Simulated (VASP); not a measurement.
# Li3Ca (Fm-3m) in VASP: a series of runs

Li3Ca is run at these levels: PBEsol; tasks: single point.

Program: VASP 6.6.1. These are calculated values, not measurements. Logs are shortened: lines on timing, memory, paths and dates and some standing lists are left out, and cuts for length are marked.

## Step 1: The cell of the first run

The structure is cubic, space group Fm-3m (No. 225). The conventional cell has a = 7.534 Å, b = 7.534 Å, c = 7.534 Å, α = 90.00°, β = 90.00°, γ = 90.00°. Li (site symmetry -43m) has 4 Ca at 3.26 Å and 10 Li at 3.26 to 3.77 Å within 4.3 Å. Li (site symmetry m-3m) has 8 Li at 3.26 Å and 6 Ca at 3.77 Å within 4.3 Å. Within 4.3 Å of Ca (site symmetry m-3m) lie 14 Li at 3.26 to 3.77 Å.

## Step 2: Single point, PBEsol

File INCAR:

```
ALGO     = Normal         # electronic algorithm
EDIFF    = 1E-6           # SCF threshold, eV
ENCUT    = 750            # plane-wave cutoff, eV
GGA      = PS             # functional
GGA_COMPAT= F            
ISIF     = 2              # what is computed and relaxed
ISMEAR   = -1             # smearing method
LASPH    = T              # aspherical terms in the spheres
LCHARG   = F              # write CHGCAR
LREAL    = F              # projectors in reciprocal space
LWAVE    = F              # write WAVECAR
NBANDS   = 18             # bands
NELM     = 120            # most SCF steps
PREC     = Accurate       # precision mode
SIGMA    = 0.05           # smearing width, eV
```

File KPOINTS:

```
k-points
0
Gamma
  5 5 5
```

File POSCAR:

```
Li3Ca
1.0
    0.0000000000      3.7668695000      3.7668695000
    3.7668695000      0.0000000000      3.7668695000
    3.7668695000      3.7668695000      0.0000000000
Li Ca
3 1
Direct
    0.7500000000      0.7500000000      0.7500000000
    0.2500000000      0.2500000000      0.2500000000
    0.0000000000      0.0000000000      0.0000000000
    0.5000000000      0.5000000000      0.5000000000
```

Potentials or basis: VASP PAW PBE potentials, release 64 (Li_sv, Ca_sv).

Command:

```console
$ cat potpaw_PBE.64/Li_sv/POTCAR potpaw_PBE.64/Ca_sv/POTCAR > POTCAR
$ mpirun -np 1 vasp_std > vasp.out
```

OUTCAR:

```text
EDIFF = 1E-6
   ENCUT = 750
   GGA = PS
   ISIF = 2
   ISMEAR = -1
   LASPH = T
   LREAL = F
   NELM = 120
   PREC = Accurate

 ion  position               nearest neighbor table
   1  0.750  0.750  0.750-
   2  0.250  0.250  0.250-
   3  0.000  0.000  0.000-
   4  0.500  0.500  0.500-

  LATTYP: Found a face centered cubic cell.
 ALAT       =     7.5337390000

  Lattice vectors:

 A1 = (   0.0000000000,   3.7668695000,   3.7668695000)
 A2 = (   3.7668695000,   0.0000000000,   3.7668695000)
 A3 = (   3.7668695000,   3.7668695000,   0.0000000000)

Analysis of symmetry for initial positions (statically):
=====================================================================
 Subroutine PRICEL returns:
 Original cell was already a primitive cell.

 Routine SETGRP: Setting up the symmetry group for a
 face centered cubic supercell.

 Subroutine GETGRP returns: Found 48 space group operations
 (whereof 48 operations were pure point group operations)
 out of a pool of 48 trial point group operations.

The static configuration has the point symmetry O_h .

Analysis of symmetry for dynamics (positions and initial velocities):
=====================================================================
 Subroutine PRICEL returns:
 Original cell was already a primitive cell.

 Routine SETGRP: Setting up the symmetry group for a
 face centered cubic supercell.

 Subroutine GETGRP returns: Found 48 space group operations
 (whereof 48 operations were pure point group operations)
 out of a pool of 48 trial point group operations.

The dynamic configuration has the point symmetry O_h .

 Subroutine INISYM returns: Found 48 space group operations
 (whereof 48 operations are pure point group operations),
 and found     1 'primitive' translations

----------------------------------------------------------------------------------------

                                     Primitive cell

  volume of cell :     106.8985

  direct lattice vectors                    reciprocal lattice vectors
     0.000000000  3.766869500  3.766869500    -0.132736215  0.132736215  0.132736215
     3.766869500  0.000000000  3.766869500     0.132736215 -0.132736215  0.132736215
     3.766869500  3.766869500  0.000000000     0.132736215  0.132736215 -0.132736215

  length of vectors
     5.327157935  5.327157935  5.327157935     0.229905868  0.229905868  0.229905868

  position of ions in fractional coordinates (direct lattice)
     0.750000000  0.750000000  0.750000000
     0.250000000  0.250000000  0.250000000
     0.000000000  0.000000000  0.000000000
     0.500000000  0.500000000  0.500000000

  ion indices of the primitive-cell ions
   primitive index   ion index
                 1           1
                 2           2
                 3           3
                 4           4

----------------------------------------------------------------------------------------

 KPOINTS: k-points

Automatic generation of k-mesh.
 Grid dimensions read from file:
 generate k-points for:    5    5    5

 Generating k-lattice:

  Cartesian coordinates                     Fractional coordinates (reciprocal lattice)
    -0.026547243  0.026547243  0.026547243     0.200000000  0.000000000  0.000000000
     0.026547243 -0.026547243  0.026547243     0.000000000  0.200000000  0.000000000
     0.026547243  0.026547243 -0.026547243     0.000000000  0.000000000  0.200000000

  Length of vectors
     0.045981174  0.045981174  0.045981174

  Shift w.r.t. Gamma in fractional coordinates (k-lattice)
     0.000000000  0.000000000  0.000000000

 Subroutine IBZKPT returns following result:
 ===========================================

 Found     10 irreducible k-points:

 Following reciprocal coordinates:
            Coordinates               Weight
  0.000000  0.000000  0.000000      1.000000
  0.200000  0.000000  0.000000      8.000000
  0.400000  0.000000  0.000000      8.000000
  0.200000  0.200000  0.000000      6.000000
  0.400000  0.200000  0.000000     24.000000
 -0.400000  0.200000  0.000000     24.000000
 -0.200000  0.200000  0.000000     12.000000
  0.400000  0.400000  0.000000      6.000000
 -0.400000  0.400000  0.000000     12.000000
 -0.400000  0.400000  0.200000     24.000000
   k-points           NKPTS =     10   k-points in BZ     NKDIM =     10   number of bands    NBANDS=     18
   number of dos      NEDOS =    301   number of ions     NIONS =      4
   total plane-waves  NPLWV = 110592
   dimension x,y,z NGX =    48 NGY =   48 NGZ =   48
   dimension x,y,z NGXF=    96 NGYF=   96 NGZF=   96
   ions per type =               3   1
   NGX,Y,Z   is equivalent  to a cutoff of  14.98, 14.98, 14.98 a.u.
   NGXF,Y,Z  is equivalent  to a cutoff of  29.96, 29.96, 29.96 a.u.
 SYSTEM =  unknown system
   PREC   = accura    normal or accurate (medium, high low for compatibility)
   ISTART =      0    job   : 0-new  1-cont  2-samecut
   ICHARG =      2    charge: 1-file 2-atom 10-const
   ISPIN  =      1    spin polarized calculation?
   LNONCOLLINEAR =      F non collinear calculations
   LSORBIT =      F    spin-orbit coupling
   LASPH  =      T    aspherical Exc in radial PAW
   ENCUT  =  750.0 eV  55.12 Ry    7.42 a.u.  11.90 11.90 11.90*2*pi/ulx,y,z
   NELM   =    120;   NELMIN=  2; NELMDL= -5     # of ELM steps
   EDIFF  = 0.1E-05   stopping-criterion for ELM
   LREAL  =      F    real-space projection
   EDIFFG = 0.1E-04   stopping-criterion for IOM
   NSW    =      0    number of steps for IOM
   IBRION =     -1    ionic relax: 0-MD 1-quasi-New 2-CG
   NFREE  =      0    steps in history (QN), initial steepest desc. (CG)
   ISIF   =      2    stress and relaxation
   ISYM   =      2    0-nonsym 1-usesym 2-fastsym
   POTIM  = 0.5000    time-step for ionic-motion
   TEBEG  =    0.0;   TEEND  =   0.0 temperature during run
   PSTRESS=    0.0 pullay stress
   NELECT =      19.0000    total number of electrons
   NUPDOWN=      -1.0000    fix difference up-down
   EMIN   =  10.00;   EMAX   =-10.00  energy-range for DOS
   EFERMI =   0.00;   METHOD = LEGACY
   ISMEAR =    -1;   SIGMA  =   0.05  broadening in eV -4-tet -1-fermi 0-gaus
   EFERMI_NEDOS =   21; number of points for ismear=-14 and -15
   IALGO  =     38    algorithm
   IMIX   =      4    mixing-type and parameters
     AMIX     =   0.40;   BMIX     =  1.00
     AMIX_MAG =   1.60;   BMIX_MAG =  1.00
  volume/ion in A,a.u.               =      26.72       180.35
  Fermi-wavevector in a.u.,A,eV,Ry     =   0.920454  1.739406 11.527342  0.847236
  Thomas-Fermi vector in A             =   2.045761
   LORBIT       =      0    0 simple, 1 ext, 2 COOP (PROOUT), +10 PAW based schemes
   GGA     = PS    functional components
   LHFCALC =     F    Hartree Fock is set to
   AEXX    =    0.0000 exact exchange contribution
   IVDW    =     0    specifies the selected vdW correction
   LEPSILON=     F    determine dielectric tensor
   LRPA    =     F    only Hartree local field effects (RPA)
 non-spin polarized calculation
  energy-cutoff  :      750.00
  volume of cell :      106.90
 maximum number of plane-waves:      5029
   NGX = 23   NGY = 23   NGZ = 23

 number of electron      18.9999995 magnetization

 Free energy of the ion-electron system (eV)
  ---------------------------------------------------
  ext. energy  EPLUGINS =         0.00000000
  ---------------------------------------------------
  free energy    TOTEN  =        -7.86727545 eV

  energy without entropy =       -7.84042627  energy(sigma->0) =       -7.85385086

 E-fermi :   0.9530     XC(G=0):  -7.2416

 val. band max:        0.9128688792   @ k =  -0.2000   0.2000   0.0000
 cond. band min:       0.9580400709   @ k =  -0.4000   0.2000   0.0000
 fundamental gap:      0.0451711917
 Fermi energy:         0.9530322661

 k-point     1 :       0.0000    0.0000    0.0000
  band No.  band energies     occupation
      1     -45.0237      2.00000
      2     -45.0222      2.00000
      3     -44.8157      2.00000
      4     -40.9817      2.00000
      5     -22.0441      2.00000
      6     -22.0441      2.00000
[... 10 lines left out ...]
     17       6.0475      0.00000
     18       6.0475      0.00000

 k-point     2 :       0.2000    0.0000    0.0000
  band No.  band energies     occupation
      1     -45.0236      2.00000
      2     -45.0223      2.00000
      3     -44.8157      2.00000
      4     -40.9817      2.00000
      5     -22.0455      2.00000
      6     -22.0444      2.00000
[... 10 lines left out ...]
     17       5.5137      0.00000
     18       5.6454      0.00000

 k-point     3 :       0.4000    0.0000    0.0000
  band No.  band energies     occupation
      1     -45.0231      2.00000
      2     -45.0226      2.00000
      3     -44.8157      2.00000
      4     -40.9817      2.00000
      5     -22.0476      2.00000
      6     -22.0448      2.00000
[... 10 lines left out ...]
     17       5.4711      0.00000
     18       6.0547      0.00000

 k-point     4 :       0.2000    0.2000    0.0000
  band No.  band energies     occupation
      1     -45.0235      2.00000
      2     -45.0223      2.00000
      3     -44.8157      2.00000
      4     -40.9817      2.00000
      5     -22.0454      2.00000
      6     -22.0447      2.00000
[... 10 lines left out ...]
     17       5.4388      0.00000
     18       5.9726      0.00000

 k-point     5 :       0.4000    0.2000    0.0000
  band No.  band energies     occupation
      1     -45.0232      2.00000
      2     -45.0225      2.00000
      3     -44.8157      2.00000
      4     -40.9817      2.00000
      5     -22.0470      2.00000
      6     -22.0453      2.00000
[... 10 lines left out ...]
     17       5.7836      0.00000
     18       6.3584      0.00000

 k-point     6 :      -0.4000    0.2000    0.0000
  band No.  band energies     occupation
      1     -45.0229      2.00000
      2     -45.0228      2.00000
      3     -44.8157      2.00000
      4     -40.9817      2.00000
      5     -22.0476      2.00000
      6     -22.0458      2.00000
[... 10 lines left out ...]
     17       5.8370      0.00000
     18       6.5763      0.00000

 k-point     7 :      -0.2000    0.2000    0.0000
  band No.  band energies     occupation
      1     -45.0233      2.00000
      2     -45.0225      2.00000
      3     -44.8157      2.00000
      4     -40.9817      2.00000
      5     -22.0465      2.00000
      6     -22.0454      2.00000
[... 10 lines left out ...]
     17       5.5934      0.00000
     18       6.1799      0.00000

 k-point     8 :       0.4000    0.4000    0.0000
  band No.  band energies     occupation
      1     -45.0232      2.00000
      2     -45.0226      2.00000
      3     -44.8157      2.00000
      4     -40.9817      2.00000
      5     -22.0474      2.00000
      6     -22.0457      2.00000
[... 10 lines left out ...]
     17       5.8077      0.00000
     18       6.8024      0.00000

 k-point     9 :      -0.4000    0.4000    0.0000
  band No.  band energies     occupation
      1     -45.0230      2.00000
      2     -45.0227      2.00000
      3     -44.8157      2.00000
      4     -40.9817      2.00000
      5     -22.0474      2.00000
      6     -22.0464      2.00000
[... 10 lines left out ...]
     17       6.0050      0.00000
     18       6.7569      0.00000

 k-point    10 :      -0.4000    0.4000    0.2000
  band No.  band energies     occupation
      1     -45.0230      2.00000
      2     -45.0227      2.00000
      3     -44.8157      2.00000
      4     -40.9817      2.00000
      5     -22.0471      2.00000
      6     -22.0464      2.00000
[... 10 lines left out ...]
     17       6.2260      0.00000
     18       6.6089      0.00000

------------------------ aborting loop because EDIFF is reached ----------------------------------------

  FORCE on cell =-STRESS in cart. coord.  units (eV):
  Direction    XX          YY          ZZ          XY          YZ          ZX
  --------------------------------------------------------------------------------------
  -------------------------------------------------------------------------------------
  Total       -0.3192605     -0.3192605     -0.3192605      0.0000000     -0.0000000      0.0000000
  in kB       -4.7850227     -4.7850227     -4.7850227      0.0000000     -0.0000000      0.0000000
  external PRESSURE =      -4.7850227 kB  Pullay stress =       0.0000000 kB

 VOLUME and BASIS-vectors are now :
 -----------------------------------------------------------------------------
  energy-cutoff  :      750.00
  volume of cell :      106.90
      direct lattice vectors                 reciprocal lattice vectors
     0.000000000  3.766869500  3.766869500    -0.132736215  0.132736215  0.132736215
     3.766869500  0.000000000  3.766869500     0.132736215 -0.132736215  0.132736215
     3.766869500  3.766869500  0.000000000     0.132736215  0.132736215 -0.132736215

 POSITION                                       TOTAL-FORCE (eV/Angst)
 -----------------------------------------------------------------------------------
      5.65030      5.65030      5.65030         0.000000      0.000000      0.000000
      1.88343      1.88343      1.88343        -0.000000     -0.000000     -0.000000
      0.00000      0.00000      0.00000        -0.000000     -0.000000     -0.000000
      3.76687      3.76687      3.76687        -0.000000     -0.000000     -0.000000
 -----------------------------------------------------------------------------------
    total drift:                               -0.000000     -0.000000     -0.000000

  FREE ENERGIE OF THE ION-ELECTRON SYSTEM (eV)
  ---------------------------------------------------
  free  energy   TOTEN  =        -7.8672754454 eV

  energy  without entropy=       -7.8404262713  energy(sigma->0) =       -7.85385086
```

Run time: 27 s. Hardware: 1 thread of Intel Xeon Platinum 8375C at 2.90GHz (Ice Lake), shared host; peak memory 0.32 GiB.

Results:

* Free energy: -7.8673 eV
* Pressure: -0.5 GPa
* Band gap on the k mesh: zero (an odd number of electrons rules out a gap without spin polarisation)

Levels at points of the mesh, in eV from the Fermi level:
```tsv
k point	band 5	band 6	band 7	band 8	band 9	band 10	band 11	band 12	band 13	band 14
(0.00, 0.00, 0.00)	-23.00	-23.00	-23.00	-3.63	0.85	0.85	0.85	2.24	2.24	3.19
```

Caveat: the PAW data sets were made with another functional, which shifts forces and pressure a little.

## Step 3: Single point, PBEsol

File INCAR:

```
SYSTEM = Li3Ca
PREC = Accurate ; ENCUT = 750
EDIFF = 1E-6 ; ISMEAR = -1
SIGMA = 0.05 ; LREAL = .False.
LASPH = .True. ; NELM = 120
ALGO = Normal ; ISIF = 2
LWAVE = .False. ; LCHARG = .False.
GGA = PS ; NBANDS = 18
GGA_COMPAT = .False.
```

File KPOINTS:

```
regular mesh
0
Gamma
  5 5 5
  0 0 0
```

POSCAR is that of step 2.

Potentials or basis: VASP PAW PBE potentials, release 64 (Li_sv, Ca_sv).

Command:

```console
$ cat potpaw_PBE.64/Li_sv/POTCAR potpaw_PBE.64/Ca_sv/POTCAR > POTCAR
$ mpirun -np 1 vasp_std > vasp.out
```

Wall time 27 s (1 thread of Intel Xeon Platinum 8375C at 2.90GHz (Ice Lake), shared host); peak memory 0.32 GiB.

The run converged. Its results:

```yaml
Free_energy: -7.8673 eV
Pressure: -0.5 GPa
Band_gap_on_the_k_mesh: zero (an odd number of electrons rules out a gap without spin polarisation)
```

Levels at points of the mesh, in eV from the Fermi level:
| k point | band 7 | band 8 | band 9 | band 10 | band 11 | band 12 |
| --- | --- | --- | --- | --- | --- | --- |
| (0.00, 0.00, 0.00) | -23.00 | -3.63 | 0.85 | 0.85 | 0.85 | 2.24 |

Caveat: the PAW data sets were made with another functional, which shifts forces and pressure a little.
